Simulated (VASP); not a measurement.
# Sb2AsS2 (C2/m) in VASP: further runs

Aim: see how the results for Sb2AsS2 move with the level of theory and the settings. Levels: PBEsol, r2SCAN+rVV10. Tasks: single point.

Everything below comes from runs of VASP 6.6.1. Logs are shortened: lines on timing, memory, paths and dates and some standing lists are left out, and cuts for length are marked.

## 1. The cell of the first run

It takes space group C2/m (No. 12, monoclinic). Conventional cell: a = 10.640 Å, b = 3.957 Å, c = 12.137 Å, α = 90.00°, β = 114.50°, γ = 90.00°. Sb (site symmetry m) has 3 S at 2.52 to 3.38 Å and 3 As at 2.70 to 3.25 Å within 3.4 Å. Sb (site symmetry m) has 5 S at 2.46 to 2.82 Å within 3.3 Å. Within 3.6 Å of As (site symmetry m) lie 3 As at 2.44 to 3.50 Å and 3 Sb at 2.70 to 3.25 Å and 2 S at 3.33 Å. S (site symmetry m) has 7 Sb at 2.46 to 3.49 Å and 9 S at 3.41 to 3.96 Å within 4.0 Å. S (site symmetry m) has 3 Sb at 2.52 to 2.70 Å and 2 As at 3.33 Å within 3.4 Å.

## 2. Single point, PBEsol

Input file INCAR:

```
SYSTEM = Sb2AsS2
ALGO = Normal
EDIFF = 1E-6
ENCUT = 500
GGA = PS
GGA_COMPAT = .FALSE.
ISIF = 2
ISMEAR = -1
LASPH = .TRUE.
LCHARG = .FALSE.
LREAL = .FALSE.
LWAVE = .FALSE.
NBANDS = 38
NELM = 120
PREC = Accurate
SIGMA = 0.03
```

Input file KPOINTS:

```
k-points
0
G
  6 6 2
  0 0 0
```

Input file POSCAR:

```
Sb2AsS2
1.0
    5.3199662031     -1.9783782228     -0.0174641001
    5.3199662031      1.9783782228     -0.0174641001
   -4.9971616156      0.0000000000     11.0599938730
Sb As S
4 2 4
Direct
    0.2741356189      0.2741356189      0.3279758186
    0.7258643811      0.7258643811      0.6720241814
    0.9154254647      0.9154254647      0.1014000168
    0.0845745353      0.0845745353      0.8985999832
    0.1183181261      0.1183181261      0.5081456496
    0.8816818739      0.8816818739      0.4918543504
    0.6749664400      0.6749664400      0.0799032833
    0.3250335600      0.3250335600      0.9200967167
    0.5261887210      0.5261887210      0.7329122396
    0.4738112790      0.4738112790      0.2670877604
```

Potentials or basis: VASP PAW PBE potentials, release 64 (Sb, As, S).

On the command line:

```
$ cat potpaw_PBE.64/Sb/POTCAR potpaw_PBE.64/As/POTCAR potpaw_PBE.64/S/POTCAR > POTCAR
$ mpirun -np 1 vasp_std > vasp.out
```

OUTCAR:

```text
SYSTEM = Sb2AsS2
   EDIFF = 1E-6
   ENCUT = 500
   GGA = PS
   ISIF = 2
   ISMEAR = -1
   LASPH = .TRUE.
   LREAL = .FALSE.
   NELM = 120
   PREC = Accurate

 ion  position               nearest neighbor table
   1  0.274  0.274  0.328-  10 2.52   6 2.70   6 2.70   5 3.25   3 3.66
   2  0.726  0.726  0.672-   9 2.52   5 2.70   5 2.70   6 3.25   4 3.66
   3  0.915  0.915  0.101-   7 2.46  10 2.70  10 2.70   8 2.82   8 2.82   4 3.60   1 3.66
   4  0.085  0.085  0.899-   8 2.46   9 2.70   9 2.70   7 2.82   7 2.82   3 3.60   2 3.66
   5  0.118  0.118  0.508-   6 2.44   2 2.70   2 2.70   1 3.25
   6  0.882  0.882  0.492-   5 2.44   1 2.70   1 2.70   2 3.25
   7  0.675  0.675  0.080-   3 2.46   4 2.82   4 2.82
   8  0.325  0.325  0.920-   4 2.46   3 2.82   3 2.82
   9  0.526  0.526  0.733-   2 2.52   4 2.70   4 2.70
  10  0.474  0.474  0.267-   1 2.52   3 2.70   3 2.70

  LATTYP: Found a base centered monoclinic cell.
 ALAT       =    10.6399897363
 B/A-ratio  =     0.3718759645
 C/A-ratio  =     1.1406513639
 COS(beta)  =    -0.4147352079

  Lattice vectors:

 A1 = (   5.3199662031,  -1.9783782228,  -0.0174641001)
 A2 = (   5.3199662031,   1.9783782228,  -0.0174641001)
 A3 = (  -4.9971616156,   0.0000000000,  11.0599938730)

Analysis of symmetry for initial positions (statically):
=====================================================================
 Subroutine PRICEL returns:
 Original cell was already a primitive cell.

 Routine SETGRP: Setting up the symmetry group for a
 base centered monoclinic supercell.

 Subroutine GETGRP returns: Found  4 space group operations
 (whereof  4 operations were pure point group operations)
 out of a pool of  4 trial point group operations.

The static configuration has the point symmetry C_2h.

Analysis of symmetry for dynamics (positions and initial velocities):
=====================================================================
 Subroutine PRICEL returns:
 Original cell was already a primitive cell.

 Routine SETGRP: Setting up the symmetry group for a
 base centered monoclinic supercell.

 Subroutine GETGRP returns: Found  4 space group operations
 (whereof  4 operations were pure point group operations)
 out of a pool of  4 trial point group operations.

The dynamic configuration has the point symmetry C_2h.

 Subroutine INISYM returns: Found  4 space group operations
 (whereof  4 operations are pure point group operations),
 and found     1 'primitive' translations

----------------------------------------------------------------------------------------

                                     Primitive cell

  volume of cell :     232.4655

  direct lattice vectors                    reciprocal lattice vectors
     5.319966203 -1.978378223 -0.017464100     0.094125168 -0.252732260  0.042527933
     5.319966203  1.978378223 -0.017464100     0.094125168  0.252732260  0.042527933
    -4.997161616  0.000000000 11.059993873     0.000297254  0.000000000  0.090550269

  length of vectors
     5.675942723  5.675942723 12.136518804     0.273023383  0.273023383  0.090550757

  position of ions in fractional coordinates (direct lattice)
     0.274135619  0.274135619  0.327975819
     0.725864381  0.725864381  0.672024181
     0.915425465  0.915425465  0.101400017
     0.084574535  0.084574535  0.898599983
     0.118318126  0.118318126  0.508145650
     0.881681874  0.881681874  0.491854350
     0.674966440  0.674966440  0.079903283
     0.325033560  0.325033560  0.920096717
     0.526188721  0.526188721  0.732912240
     0.473811279  0.473811279  0.267087760

  ion indices of the primitive-cell ions
   primitive index   ion index
                 1           1
                 2           2
                 3           3
                 4           4
                 5           5
                 6           6
                 7           7
                 8           8
                 9           9
                10          10

----------------------------------------------------------------------------------------

 KPOINTS: k-points

Automatic generation of k-mesh.
 Grid dimensions read from file:
 generate k-points for:    6    6    2

 Generating k-lattice:

  Cartesian coordinates                     Fractional coordinates (reciprocal lattice)
     0.015687528 -0.042122043  0.007087989     0.166666667  0.000000000  0.000000000
     0.015687528  0.042122043  0.007087989     0.000000000  0.166666667  0.000000000
     0.000148627  0.000000000  0.045275135     0.000000000  0.000000000  0.500000000

  Length of vectors
     0.045503897  0.045503897  0.045275379

  Shift w.r.t. Gamma in fractional coordinates (k-lattice)
     0.000000000  0.000000000  0.000000000

 Subroutine IBZKPT returns following result:
 ===========================================

 Found     26 irreducible k-points:

 Following reciprocal coordinates:
            Coordinates               Weight
  0.000000  0.000000  0.000000      1.000000
  0.166667 -0.000000  0.000000      4.000000
  0.333333 -0.000000 -0.000000      4.000000
  0.500000 -0.000000 -0.000000      2.000000
  0.166667  0.166667 -0.000000      2.000000
  0.333333  0.166667 -0.000000      4.000000
[... 16 lines left out ...]
  0.333333  0.333333  0.500000      2.000000
  0.500000  0.333333  0.500000      4.000000
 [... further k-points ...]
   k-points           NKPTS =     26   k-points in BZ     NKDIM =     26   number of bands    NBANDS=     38
   number of dos      NEDOS =    301   number of ions     NIONS =     10
   total plane-waves  NPLWV = 158760
   dimension x,y,z NGX =    42 NGY =   42 NGZ =   90
   dimension x,y,z NGXF=    84 NGYF=   84 NGZF=  180
   ions per type =               4   2   4
   NGX,Y,Z   is equivalent  to a cutoff of  12.30, 12.30, 12.33 a.u.
   NGXF,Y,Z  is equivalent  to a cutoff of  24.60, 24.60, 24.66 a.u.
 SYSTEM =  Sb2AsS2
   PREC   = accura    normal or accurate (medium, high low for compatibility)
   ISTART =      0    job   : 0-new  1-cont  2-samecut
   ICHARG =      2    charge: 1-file 2-atom 10-const
   ISPIN  =      1    spin polarized calculation?
   LNONCOLLINEAR =      F non collinear calculations
   LSORBIT =      F    spin-orbit coupling
   LASPH  =      T    aspherical Exc in radial PAW
   ENCUT  =  500.0 eV  36.75 Ry    6.06 a.u.  10.35 10.35 22.13*2*pi/ulx,y,z
   NELM   =    120;   NELMIN=  2; NELMDL= -5     # of ELM steps
   EDIFF  = 0.1E-05   stopping-criterion for ELM
   LREAL  =      F    real-space projection
   EDIFFG = 0.1E-04   stopping-criterion for IOM
   NSW    =      0    number of steps for IOM
   IBRION =     -1    ionic relax: 0-MD 1-quasi-New 2-CG
   NFREE  =      0    steps in history (QN), initial steepest desc. (CG)
   ISIF   =      2    stress and relaxation
   ISYM   =      2    0-nonsym 1-usesym 2-fastsym
   POTIM  = 0.5000    time-step for ionic-motion
   TEBEG  =    0.0;   TEEND  =   0.0 temperature during run
   PSTRESS=    0.0 pullay stress
   NELECT =      54.0000    total number of electrons
   NUPDOWN=      -1.0000    fix difference up-down
   EMIN   =  10.00;   EMAX   =-10.00  energy-range for DOS
   EFERMI =   0.00;   METHOD = LEGACY
   ISMEAR =    -1;   SIGMA  =   0.03  broadening in eV -4-tet -1-fermi 0-gaus
   EFERMI_NEDOS =   21; number of points for ismear=-14 and -15
   IALGO  =     38    algorithm
   IMIX   =      4    mixing-type and parameters
     AMIX     =   0.40;   BMIX     =  1.00
     AMIX_MAG =   1.60;   BMIX_MAG =  1.00
  volume/ion in A,a.u.               =      23.25       156.88
  Fermi-wavevector in a.u.,A,eV,Ry     =   1.006360  1.901744 13.779436  1.012760
  Thomas-Fermi vector in A             =   2.139097
   LORBIT       =      0    0 simple, 1 ext, 2 COOP (PROOUT), +10 PAW based schemes
   GGA     = PS    functional components
   LHFCALC =     F    Hartree Fock is set to
   AEXX    =    0.0000 exact exchange contribution
   IVDW    =     0    specifies the selected vdW correction
   LEPSILON=     F    determine dielectric tensor
   LRPA    =     F    only Hartree local field effects (RPA)
 non-spin polarized calculation
  energy-cutoff  :      500.00
  volume of cell :      232.47
 maximum number of plane-waves:      5925
 NGX is ok and might be reduce to    42
   NGX = 21   NGY = 21   NGZ = 45

 number of electron      53.9999999 magnetization

 Free energy of the ion-electron system (eV)
  ---------------------------------------------------
  ext. energy  EPLUGINS =         0.00000000
  ---------------------------------------------------
  free energy    TOTEN  =       -47.85807840 eV

  energy without entropy =      -47.85746670  energy(sigma->0) =      -47.85777255

 E-fermi :   6.4075     XC(G=0): -10.0376

 val. band max:        6.3462878949   @ k =   0.5000   0.5000   0.5000
 cond. band min:       6.4696375602   @ k =   0.5000   0.5000  -0.0000
 fundamental gap:      0.1233496653
 Fermi energy:         6.4074508553

 k-point     1 :       0.0000    0.0000    0.0000
  band No.  band energies     occupation
      1      -8.5019      2.00000
      2      -7.5158      2.00000
      3      -7.2943      2.00000
      4      -5.9375      2.00000
      5      -5.8901      2.00000
      6      -4.2641      2.00000
[... 30 lines left out ...]
     37      10.4161      0.00000
     38      10.6151      0.00000

 k-point     2 :       0.1667   -0.0000    0.0000
  band No.  band energies     occupation
      1      -8.2846      2.00000
      2      -7.3884      2.00000
      3      -7.0690      2.00000
      4      -5.9995      2.00000
      5      -5.8211      2.00000
      6      -4.1163      2.00000
[... 30 lines left out ...]
     37      10.0805      0.00000
     38      10.4507      0.00000
[... 859 lines left out ...]
     37       9.3191      0.00000
     38       9.4009      0.00000

 k-point    24 :       0.5000    0.3333    0.5000
  band No.  band energies     occupation
      1      -7.9245      2.00000
      2      -7.1890      2.00000
      3      -6.7726      2.00000
      4      -6.4645      2.00000
      5      -5.7418      2.00000
      6      -5.1355      2.00000
[... 30 lines left out ...]
     37       9.9910      0.00000
     38      10.1004      0.00000

 [... further k-points ...]

------------------------ aborting loop because EDIFF is reached ----------------------------------------

  FORCE on cell =-STRESS in cart. coord.  units (eV):
  Direction    XX          YY          ZZ          XY          YZ          ZX
  --------------------------------------------------------------------------------------
  -------------------------------------------------------------------------------------
  Total        0.2931610      0.1502506      0.1642035      0.0000000      0.0000000      0.0130250
  in kB        2.0204973      1.0355433      1.1317087      0.0000000      0.0000000      0.0897697
  external PRESSURE =       1.3959164 kB  Pullay stress =       0.0000000 kB

 VOLUME and BASIS-vectors are now :
 -----------------------------------------------------------------------------
  energy-cutoff  :      500.00
  volume of cell :      232.47
      direct lattice vectors                 reciprocal lattice vectors
     5.319966203 -1.978378223 -0.017464100     0.094125168 -0.252732260  0.042527933
     5.319966203  1.978378223 -0.017464100     0.094125168  0.252732260  0.042527933
    -4.997161616  0.000000000 11.059993873     0.000297254  0.000000000  0.090550269

 POSITION                                       TOTAL-FORCE (eV/Angst)
 -----------------------------------------------------------------------------------
      1.27784      0.00000      3.61784        -0.036548      0.000000     -0.061074
      4.36493      0.00000      7.40723         0.036548      0.000000      0.061074
      9.23335      0.00000      1.08951         0.034887      0.000000     -0.009276
     -3.59058      0.00000      9.93556        -0.034887      0.000000      0.009276
     -1.28039      0.00000      5.61596         0.040401      0.000000     -0.052542
      6.92316      0.00000      5.40911        -0.040401      0.000000      0.052542
      6.78231      0.00000      0.86015        -0.033036      0.000000      0.000934
     -1.13954      0.00000     10.16491         0.033036      0.000000     -0.000934
      1.93613      0.00000      8.08763        -0.018285      0.000000     -0.004404
      3.70664      0.00000      2.93744         0.018285      0.000000      0.004404
 -----------------------------------------------------------------------------------
    total drift:                               -0.000000      0.000000      0.000000

  FREE ENERGIE OF THE ION-ELECTRON SYSTEM (eV)
  ---------------------------------------------------
  free  energy   TOTEN  =       -47.8580784020 eV

  energy  without entropy=      -47.8574667010  energy(sigma->0) =      -47.85777255
```

It took 4.1 min on 1 thread of Oxide Virtual Turin-like, shared host; peak memory 0.48 GiB.

Results:

```yaml
Free_energy: -47.8581 eV
Pressure: 0.1 GPa
Largest_force: 0.071 eV/Å
Band_gap_on_the_k_mesh: zero (bands 27 and 28 overlap by 0.12 eV)
```

Forces on the atoms (eV/Å):
```
Sb  -0.037  0.000 -0.061
Sb   0.037  0.000  0.061
Sb   0.035  0.000 -0.009
Sb  -0.035  0.000  0.009
As   0.040  0.000 -0.053
As  -0.040  0.000  0.053
S   -0.033  0.000  0.001
S    0.033  0.000 -0.001
S   -0.018  0.000 -0.004
S    0.018  0.000  0.004
```

Caveat: the PAW data sets were made with another functional, which shifts forces and pressure a little; spin-orbit coupling is left out, which moves the levels of the heavy elements.

[end of part 1 of 2]

The gap in the log of VASP goes by the Fermi energy; the results here count the filled bands.